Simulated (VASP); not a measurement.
# CaMg (P-3m1) in VASP: notebook, part 2 of 2

VASP 6.6.1.

**3. Single point, PBE**

Contents of INCAR:

```
SYSTEM = CaMg
PREC = Accurate
ENCUT = 520
EDIFF = 1E-7
ISMEAR = 0
SIGMA = 0.1
LREAL = .FALSE.
LASPH = .TRUE.
NELM = 100
ALGO = Normal
ISIF = 2
LWAVE = .FALSE.
LCHARG = .FALSE.
GGA = PE
NBANDS = 20
```

Contents of KPOINTS:

```
Automatic mesh
0
G
  6 6 2
  0 0 0
```

Contents of POSCAR:

```
CaMg
1.0
    3.6366936624      0.0000000000      0.0000000000
   -1.8183468312      3.1494690974      0.0000000000
    0.0000000000      0.0000000000     11.3355990000
Ca Mg
2 2
Direct
    0.6666666667      0.3333333333      0.6430200000
    0.3333333333      0.6666666667      0.3569800000
    0.3333333333      0.6666666667      0.8874580000
    0.6666666667      0.3333333333      0.1125420000
```

Potentials or basis: VASP PAW PBE potentials, release 64 (Ca_sv, Mg).

Run with:

```bash
$ cat potpaw_PBE.64/Ca_sv/POTCAR potpaw_PBE.64/Mg/POTCAR > POTCAR
$ mpirun -np 1 vasp_std > vasp.out
```

OUTCAR:

```text
SYSTEM = CaMg
   PREC = Accurate
   ENCUT = 520
   EDIFF = 1E-7
   ISMEAR = 0
   LREAL = .FALSE.
   LASPH = .TRUE.
   NELM = 100
   ISIF = 2
   GGA = PE

 ion  position               nearest neighbor table
   1  0.667  0.333  0.643-
   2  0.333  0.667  0.357-
   3  0.333  0.667  0.887-   4 3.30   4 3.30   4 3.30
   4  0.667  0.333  0.113-   3 3.30   3 3.30   3 3.30

  LATTYP: Found a hexagonal cell.
 ALAT       =     3.6366936624
 C/A-ratio  =     3.1170068343

  Lattice vectors:

 A1 = (   3.6366936624,   0.0000000000,   0.0000000000)
 A2 = (  -1.8183468312,   3.1494690974,   0.0000000000)
 A3 = (   0.0000000000,   0.0000000000,  11.3355990000)

Analysis of symmetry for initial positions (statically):
=====================================================================
 Subroutine PRICEL returns:
 Original cell was already a primitive cell.

 Routine SETGRP: Setting up the symmetry group for a
 hexagonal supercell.

[... 157 lines left out ...]
  free energy    TOTEN  =        -6.52402056 eV

  energy without entropy =       -6.50100636  energy(sigma->0) =       -6.51251346

 E-fermi :   2.1048     XC(G=0):  -8.0397

 val. band max:        2.0966100209   @ k =   0.3333   0.3333   0.5000
 cond. band min:       2.1165349088   @ k =   0.5000   0.0000   0.0000
 fundamental gap:      0.0199248879
 Fermi energy:         2.1048252389

 k-point     1 :       0.0000    0.0000    0.0000
  band No.  band energies     occupation
      1     -39.6150      2.00000
      2     -39.6068      2.00000
      3     -20.6398      2.00000
      4     -20.5531      2.00000
      5     -20.5283      2.00000
      6     -20.5283      2.00000
[... 311 lines left out ...]
     19       4.5442      0.00000
     20       4.5442      0.00000

------------------------ aborting loop because EDIFF is reached ----------------------------------------

  FORCE on cell =-STRESS in cart. coord.  units (eV):
  Direction    XX          YY          ZZ          XY          YZ          ZX
  --------------------------------------------------------------------------------------
  -------------------------------------------------------------------------------------
  Total        0.6204025      0.6204025     -0.6539569      0.0000000      0.0000000      0.0000000
  in kB        7.6558883      7.6558883     -8.0699556      0.0000000      0.0000000      0.0000000
  external PRESSURE =       2.4139403 kB  Pullay stress =       0.0000000 kB

 VOLUME and BASIS-vectors are now :
 -----------------------------------------------------------------------------
  energy-cutoff  :      520.00
  volume of cell :      129.83
      direct lattice vectors                 reciprocal lattice vectors
     3.636693662  0.000000000  0.000000000     0.274975044  0.158756916  0.000000000
    -1.818346831  3.149469097  0.000000000     0.000000000  0.317513831  0.000000000
     0.000000000  0.000000000 11.335599000     0.000000000  0.000000000  0.088217658

 POSITION                                       TOTAL-FORCE (eV/Angst)
 -----------------------------------------------------------------------------------
      1.81835      1.04982      7.28902        -0.000000      0.000000      0.063592
     -0.00000      2.09965      4.04658         0.000000     -0.000000     -0.063592
     -0.00000      2.09965     10.05987         0.000000      0.000000      0.232280
      1.81835      1.04982      1.27573         0.000000      0.000000     -0.232280
 -----------------------------------------------------------------------------------
    total drift:                               -0.000000      0.000000     -0.000000

  FREE ENERGIE OF THE ION-ELECTRON SYSTEM (eV)
  ---------------------------------------------------
  free  energy   TOTEN  =        -6.5240205625 eV

  energy  without entropy=       -6.5010063578  energy(sigma->0) =       -6.51251346
```

OSZICAR:

```text
N       E                     dE             d eps       ncg     rms          rms(c)
DAV:   1     0.173991815011E+03    0.17399E+03   -0.11063E+04   576   0.102E+03
DAV:   2     0.381701639486E+01   -0.17017E+03   -0.16760E+03   624   0.284E+02
DAV:   3    -0.639217422987E+01   -0.10209E+02   -0.10058E+02  1024   0.495E+01
DAV:   4    -0.697350269384E+01   -0.58133E+00   -0.57838E+00   764   0.117E+01
DAV:   5    -0.700768412334E+01   -0.34181E-01   -0.34173E-01   852   0.207E+00    0.341E+00
DAV:   6    -0.666699550909E+01    0.34069E+00   -0.73788E+00   640   0.535E+00    0.247E+00
DAV:   7    -0.653896786807E+01    0.12803E+00   -0.60892E-01   692   0.215E+00    0.160E+00
DAV:   8    -0.654489656572E+01   -0.59287E-02   -0.35876E-01   708   0.200E+00    0.414E-01
DAV:   9    -0.652496110834E+01    0.19935E-01   -0.20055E-01   656   0.110E+00    0.112E-01
DAV:  10    -0.652410698603E+01    0.85412E-03   -0.12003E-02   660   0.273E-01    0.491E-02
DAV:  11    -0.652407707579E+01    0.29910E-04   -0.24852E-03   860   0.120E-01    0.265E-02
DAV:  12    -0.652402036258E+01    0.56713E-04   -0.42149E-04   728   0.694E-02    0.544E-03
DAV:  13    -0.652402043593E+01   -0.73357E-07   -0.15294E-05   740   0.175E-02    0.190E-03
DAV:  14    -0.652402065589E+01   -0.21995E-06   -0.11796E-06   732   0.757E-03    0.623E-04
DAV:  15    -0.652402056246E+01    0.93430E-07   -0.24634E-07   536   0.300E-03
   1 F= -.65240206E+01 E0= -.65125135E+01  d E =-.230142E-01
```

Run time: 50 s. Hardware: 1 thread of Intel Xeon Platinum 8259CL at 2.50GHz (Skylake/Cascade Lake), shared host; peak memory 0.25 GiB.

What came out:

| Property | Result |
| --- | --- |
| Free energy | -6.5240 eV |
| Pressure | 0.2 GPa |
| Largest force | 0.232 eV/Å |
| Band gap on the k mesh | none (metal or under the smearing width) |

Forces in eV/Å, atoms in the order of the input:
```
Ca   0.000  0.000  0.064
Ca   0.000  0.000 -0.064
Mg   0.000  0.000  0.232
Mg   0.000  0.000 -0.232
```

**4. Single point, PBE**

Changes to INCAR since step 3:

```diff
@@ -3,3 +3,3 @@
 ENCUT = 520
-EDIFF = 1E-7
+EDIFF = 1E-6
 ISMEAR = 0
```

Contents of KPOINTS:

```
regular mesh
0
G
  3 3 1
  0 0 0
```

POSCAR is that of step 3.

Potentials or basis: VASP PAW PBE potentials, release 64 (Ca_sv, Mg).

Run with:

```bash
$ cat potpaw_PBE.64/Ca_sv/POTCAR potpaw_PBE.64/Mg/POTCAR > POTCAR
$ mpirun -np 1 vasp_std > vasp.out
```

OUTCAR:

```text
SYSTEM = CaMg
   PREC = Accurate
   ENCUT = 520
   EDIFF = 1E-6
   ISMEAR = 0
   LREAL = .FALSE.
   LASPH = .TRUE.
   NELM = 100
   ISIF = 2
   GGA = PE

 ion  position               nearest neighbor table
   1  0.667  0.333  0.643-
   2  0.333  0.667  0.357-
   3  0.333  0.667  0.887-   4 3.30   4 3.30   4 3.30
   4  0.667  0.333  0.113-   3 3.30   3 3.30   3 3.30

  LATTYP: Found a hexagonal cell.
 ALAT       =     3.6366936624
 C/A-ratio  =     3.1170068343

[... 241 lines left out ...]

  FORCE on cell =-STRESS in cart. coord.  units (eV):
  Direction    XX          YY          ZZ          XY          YZ          ZX
  --------------------------------------------------------------------------------------
  -------------------------------------------------------------------------------------
  Total       -0.4477426     -0.4477426      0.6580830      0.0000000     -0.0000000      0.0000000
  in kB       -5.5252315     -5.5252315      8.1208722      0.0000000     -0.0000000      0.0000000
  external PRESSURE =      -0.9765303 kB  Pullay stress =       0.0000000 kB

 VOLUME and BASIS-vectors are now :
 -----------------------------------------------------------------------------
  energy-cutoff  :      520.00
  volume of cell :      129.83
      direct lattice vectors                 reciprocal lattice vectors
     3.636693662  0.000000000  0.000000000     0.274975044  0.158756916  0.000000000
    -1.818346831  3.149469097  0.000000000     0.000000000  0.317513831  0.000000000
     0.000000000  0.000000000 11.335599000     0.000000000  0.000000000  0.088217658

 POSITION                                       TOTAL-FORCE (eV/Angst)
 -----------------------------------------------------------------------------------
      1.81835      1.04982      7.28902         0.000000      0.000000      0.048208
     -0.00000      2.09965      4.04658        -0.000000      0.000000     -0.048208
     -0.00000      2.09965     10.05987        -0.000000     -0.000000      0.263067
      1.81835      1.04982      1.27573        -0.000000      0.000000     -0.263067
 -----------------------------------------------------------------------------------
    total drift:                               -0.000000      0.000000     -0.000000

  FREE ENERGIE OF THE ION-ELECTRON SYSTEM (eV)
  ---------------------------------------------------
  free  energy   TOTEN  =        -5.9379591577 eV

  energy  without entropy=       -5.8961973282  energy(sigma->0) =       -5.91707824
```

Run time: 19 s. Hardware: 1 thread of Intel Xeon Platinum 8259CL at 2.50GHz (Skylake/Cascade Lake), shared host; peak memory 0.22 GiB.

Results:

* Free energy: -5.9380 eV
* Pressure: -0.1 GPa
* Largest force: 0.263 eV/Å
* Band gap on the k mesh: none (metal or under the smearing width)

Forces in eV/Å, atoms in the order of the input:
```
Ca   0.000  0.000  0.048
Ca   0.000  0.000 -0.048
Mg   0.000  0.000  0.263
Mg   0.000  0.000 -0.263
```

Stress tensor (GPa, compression positive):
```
-0.55  0.00  0.00
 0.00 -0.55  0.00
 0.00  0.00  0.81
```

Caveat: the k mesh is coarse (spacing up to 0.66 Å⁻¹), so the values aren't converged.
